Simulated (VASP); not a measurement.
# LiPb (Pm-3m) in VASP: single point with PBEsol

Aim: the single point of LiPb with PBEsol.

Everything below comes from runs of VASP 6.6.1. Logs are shortened: lines on timing, memory, paths and dates and some standing lists are left out, and cuts for length are marked.

## 1. The structure

The structure is cubic, space group Pm-3m (No. 221). Conventional cell: a = 3.522 Å, b = 3.522 Å, c = 3.522 Å, α = 90.00°, β = 90.00°, γ = 90.00°. Li (site symmetry m-3m) is surrounded by 8 Pb at 3.05 Å. Pb (site symmetry m-3m) has 8 Li at 3.05 Å as nearest neighbours.

## 2. Single point, PBEsol

INCAR

```
SYSTEM = LiPb
PREC     = Accurate       ! precision mode
ENCUT    = 520            ! plane-wave cutoff, eV
EDIFF    = 1E-6           ! SCF threshold, eV
ISMEAR   = 1              ! smearing method
SIGMA    = 0.05           ! smearing width, eV
LREAL    = .FALSE.        ! projectors in reciprocal space
LASPH    = .TRUE.         ! aspherical terms in the spheres
NELM     = 80             ! most SCF steps
ALGO     = Normal         ! electronic algorithm
ISIF     = 2              ! what is computed and relaxed
LWAVE    = .FALSE.        ! write WAVECAR
LCHARG   = .TRUE.         ! write CHGCAR
GGA      = PS             ! functional
LELF     = .TRUE.         ! ELF
LVHAR    = .TRUE.       
NBANDS   = 16             ! bands
```

KPOINTS

```
regular mesh
0
G
  9 9 9
  0 0 0
```

POSCAR

```
LiPb
1.0
    3.5220000000      0.0000000000      0.0000000000
    0.0000000000      3.5220000000      0.0000000000
    0.0000000000      0.0000000000      3.5220000000
Li Pb
1 1
Direct
    0.5000000000      0.5000000000      0.5000000000
    0.0000000000      0.0000000000      0.0000000000
```

Potentials or basis: VASP PAW PBE potentials, release 64 (Li_sv, Pb_d).

Launch:

```sh
$ cat potpaw_PBE.64/Li_sv/POTCAR potpaw_PBE.64/Pb_d/POTCAR > POTCAR
$ mpirun -np 1 vasp_std > vasp.out
```

OUTCAR:

```text
SYSTEM = LiPb
   PREC = Accurate
   ENCUT = 520
   EDIFF = 1E-6
   ISMEAR = 1
   LREAL = .FALSE.
   LASPH = .TRUE.
   NELM = 80
   ISIF = 2
   GGA = PS

 ion  position               nearest neighbor table
   1  0.500  0.500  0.500-   2 3.05   2 3.05   2 3.05   2 3.05   2 3.05   2 3.05   2 3.05   2 3.05

   2  0.000  0.000  0.000-   1 3.05   1 3.05   1 3.05   1 3.05   1 3.05   1 3.05   1 3.05   1 3.05

  LATTYP: Found a simple cubic cell.
 ALAT       =     3.5220000000

  Lattice vectors:

 A1 = (   3.5220000000,   0.0000000000,   0.0000000000)
 A2 = (   0.0000000000,   3.5220000000,   0.0000000000)
 A3 = (   0.0000000000,   0.0000000000,   3.5220000000)

Analysis of symmetry for initial positions (statically):
=====================================================================
 Subroutine PRICEL returns:
 Original cell was already a primitive cell.

 Routine SETGRP: Setting up the symmetry group for a
 simple cubic supercell.

 Subroutine GETGRP returns: Found 48 space group operations
 (whereof 48 operations were pure point group operations)
 out of a pool of 48 trial point group operations.

The static configuration has the point symmetry O_h .

Analysis of symmetry for dynamics (positions and initial velocities):
=====================================================================
 Subroutine PRICEL returns:
 Original cell was already a primitive cell.

 Routine SETGRP: Setting up the symmetry group for a
 simple cubic supercell.

 Subroutine GETGRP returns: Found 48 space group operations
 (whereof 48 operations were pure point group operations)
 out of a pool of 48 trial point group operations.

The dynamic configuration has the point symmetry O_h .

 Subroutine INISYM returns: Found 48 space group operations
 (whereof 48 operations are pure point group operations),
 and found     1 'primitive' translations

----------------------------------------------------------------------------------------

                                     Primitive cell

  volume of cell :      43.6886

  direct lattice vectors                    reciprocal lattice vectors
     3.522000000  0.000000000  0.000000000     0.283929585  0.000000000  0.000000000
     0.000000000  3.522000000  0.000000000     0.000000000  0.283929585  0.000000000
     0.000000000  0.000000000  3.522000000     0.000000000  0.000000000  0.283929585

  length of vectors
     3.522000000  3.522000000  3.522000000     0.283929585  0.283929585  0.283929585

  position of ions in fractional coordinates (direct lattice)
     0.500000000  0.500000000  0.500000000
     0.000000000  0.000000000  0.000000000
[... 75 lines left out ...]
   ENCUT  =  520.0 eV  38.22 Ry    6.18 a.u.   6.55  6.55  6.55*2*pi/ulx,y,z
   NELM   =     80;   NELMIN=  2; NELMDL= -5     # of ELM steps
   EDIFF  = 0.1E-05   stopping-criterion for ELM
   LREAL  =      F    real-space projection
   EDIFFG = 0.1E-04   stopping-criterion for IOM
   NSW    =      0    number of steps for IOM
   IBRION =     -1    ionic relax: 0-MD 1-quasi-New 2-CG
   NFREE  =      0    steps in history (QN), initial steepest desc. (CG)
   ISIF   =      2    stress and relaxation
   ISYM   =      2    0-nonsym 1-usesym 2-fastsym
   POTIM  = 0.5000    time-step for ionic-motion
   TEBEG  =    0.0;   TEEND  =   0.0 temperature during run
   PSTRESS=    0.0 pullay stress
   NELECT =      17.0000    total number of electrons
   NUPDOWN=      -1.0000    fix difference up-down
   EMIN   =  10.00;   EMAX   =-10.00  energy-range for DOS
   EFERMI =   0.00;   METHOD = LEGACY
   ISMEAR =     1;   SIGMA  =   0.05  broadening in eV -4-tet -1-fermi 0-gaus
   EFERMI_NEDOS =   21; number of points for ismear=-14 and -15
   IALGO  =     38    algorithm
   IMIX   =      4    mixing-type and parameters
     AMIX     =   0.40;   BMIX     =  1.00
     AMIX_MAG =   1.60;   BMIX_MAG =  1.00
  volume/ion in A,a.u.               =      21.84       147.41
  Fermi-wavevector in a.u.,A,eV,Ry     =   1.195185  2.258572 19.435475  1.428467
  Thomas-Fermi vector in A             =   2.331157
   LORBIT       =      0    0 simple, 1 ext, 2 COOP (PROOUT), +10 PAW based schemes
   GGA     = PS    functional components
   LHFCALC =     F    Hartree Fock is set to
   AEXX    =    0.0000 exact exchange contribution
   IVDW    =     0    specifies the selected vdW correction
   LEPSILON=     F    determine dielectric tensor
   LRPA    =     F    only Hartree local field effects (RPA)
 non-spin polarized calculation
 Methfessel and Paxton  Order N= 1 SIGMA  =   0.05
  energy-cutoff  :      520.00
  volume of cell :       43.69
 maximum number of plane-waves:      1193
 NGX is ok and might be reduce to    28
   NGX = 13   NGY = 13   NGZ = 13

 number of electron      17.0000015 magnetization

 Free energy of the ion-electron system (eV)
  ---------------------------------------------------
  ext. energy  EPLUGINS =         0.00000000
  ---------------------------------------------------
  free energy    TOTEN  =        -6.54679572 eV

  energy without entropy =       -6.54683417  energy(sigma->0) =       -6.54680853

 E-fermi :   5.6125     XC(G=0):  -9.6287

 val. band max:        5.5759293198   @ k =   0.3333   0.2222   0.0000
 cond. band min:       5.6218245729   @ k =   0.2222   0.2222   0.2222
 fundamental gap:      0.0458952530
 Fermi energy:         5.6125247389

 k-point     1 :       0.0000    0.0000    0.0000
  band No.  band energies     occupation
      1     -40.4234      2.00000
      2     -11.3046      2.00000
      3     -11.3046      2.00000
      4     -11.0464      2.00000
      5     -11.0464      2.00000
      6     -11.0464      2.00000
[... 433 lines left out ...]
      3     -11.1689      2.00000
      4     -11.1295      2.00000
      5     -11.1095      2.00000
      6     -10.9747      2.00000
[... 8 lines left out ...]
     15      17.6743      0.00000
     16      19.0497      0.00000

 [... further k-points ...]
[... 5 lines left out ...]
  --------------------------------------------------------------------------------------
  -------------------------------------------------------------------------------------
  Total       -0.1262225     -0.1262225     -0.1262225      0.0000000     -0.0000000      0.0000000
  in kB       -4.6289152     -4.6289152     -4.6289152      0.0000000     -0.0000000      0.0000000
  external PRESSURE =      -4.6289152 kB  Pullay stress =       0.0000000 kB

 VOLUME and BASIS-vectors are now :
 -----------------------------------------------------------------------------
  energy-cutoff  :      520.00
  volume of cell :       43.69
      direct lattice vectors                 reciprocal lattice vectors
     3.522000000  0.000000000  0.000000000     0.283929585  0.000000000  0.000000000
     0.000000000  3.522000000  0.000000000     0.000000000  0.283929585  0.000000000
     0.000000000  0.000000000  3.522000000     0.000000000  0.000000000  0.283929585

 POSITION                                       TOTAL-FORCE (eV/Angst)
 -----------------------------------------------------------------------------------
      1.76100      1.76100      1.76100         0.000000      0.000000      0.000000
      0.00000      0.00000      0.00000         0.000000      0.000000      0.000000
 -----------------------------------------------------------------------------------
    total drift:                                0.000000      0.000000      0.000000

  FREE ENERGIE OF THE ION-ELECTRON SYSTEM (eV)
  ---------------------------------------------------
  free  energy   TOTEN  =        -6.5467957158 eV

  energy  without entropy=       -6.5468341653  energy(sigma->0) =       -6.54680853
```

OSZICAR:

```text
N       E                     dE             d eps       ncg     rms          rms(c)
DAV:   1     0.132966230733E+03    0.13297E+03   -0.77562E+03  1120   0.114E+03
DAV:   2     0.237206133763E+01   -0.13059E+03   -0.12512E+03  1208   0.307E+02
DAV:   3    -0.644702948027E+01   -0.88191E+01   -0.87253E+01  2152   0.728E+01
DAV:   4    -0.660424797833E+01   -0.15722E+00   -0.15702E+00  1312   0.822E+00
DAV:   5    -0.661092954697E+01   -0.66816E-02   -0.66803E-02  1872   0.166E+00    0.126E+00
DAV:   6    -0.655946606193E+01    0.51463E-01   -0.64217E-02  1416   0.391E+00    0.595E-01
DAV:   7    -0.654780821499E+01    0.11658E-01   -0.22800E-02  1560   0.203E+00    0.168E-01
DAV:   8    -0.654678705756E+01    0.10212E-02   -0.16389E-03  1608   0.531E-01    0.169E-02
DAV:   9    -0.654679730533E+01   -0.10248E-04   -0.15856E-04  1544   0.109E-01    0.153E-02
DAV:  10    -0.654679511210E+01    0.21932E-05   -0.43213E-06  1616   0.203E-02    0.447E-03
DAV:  11    -0.654679571580E+01   -0.60370E-06   -0.94234E-07  1120   0.130E-02
   1 F= -.65467957E+01 E0= -.65468085E+01  d E =0.384495E-04
```

Run time: 20 s. Hardware: 1 thread of AMD EPYC 7R43 (Zen 3), shared host; peak memory 0.13 GiB.

What came out:

```yaml
Free_energy: -6.5468 eV
Band_gap_on_the_k_mesh: none (metal or under the smearing width)
```

Caveat: the cutoff is under 1.25 times the usual one of these potentials, so pressure, stress and relaxed cells hold a basis-set (Pulay) error; the PAW data sets were made with another functional, which shifts forces and pressure a little. The run has no spin-orbit coupling, so splittings on Pb are missing.
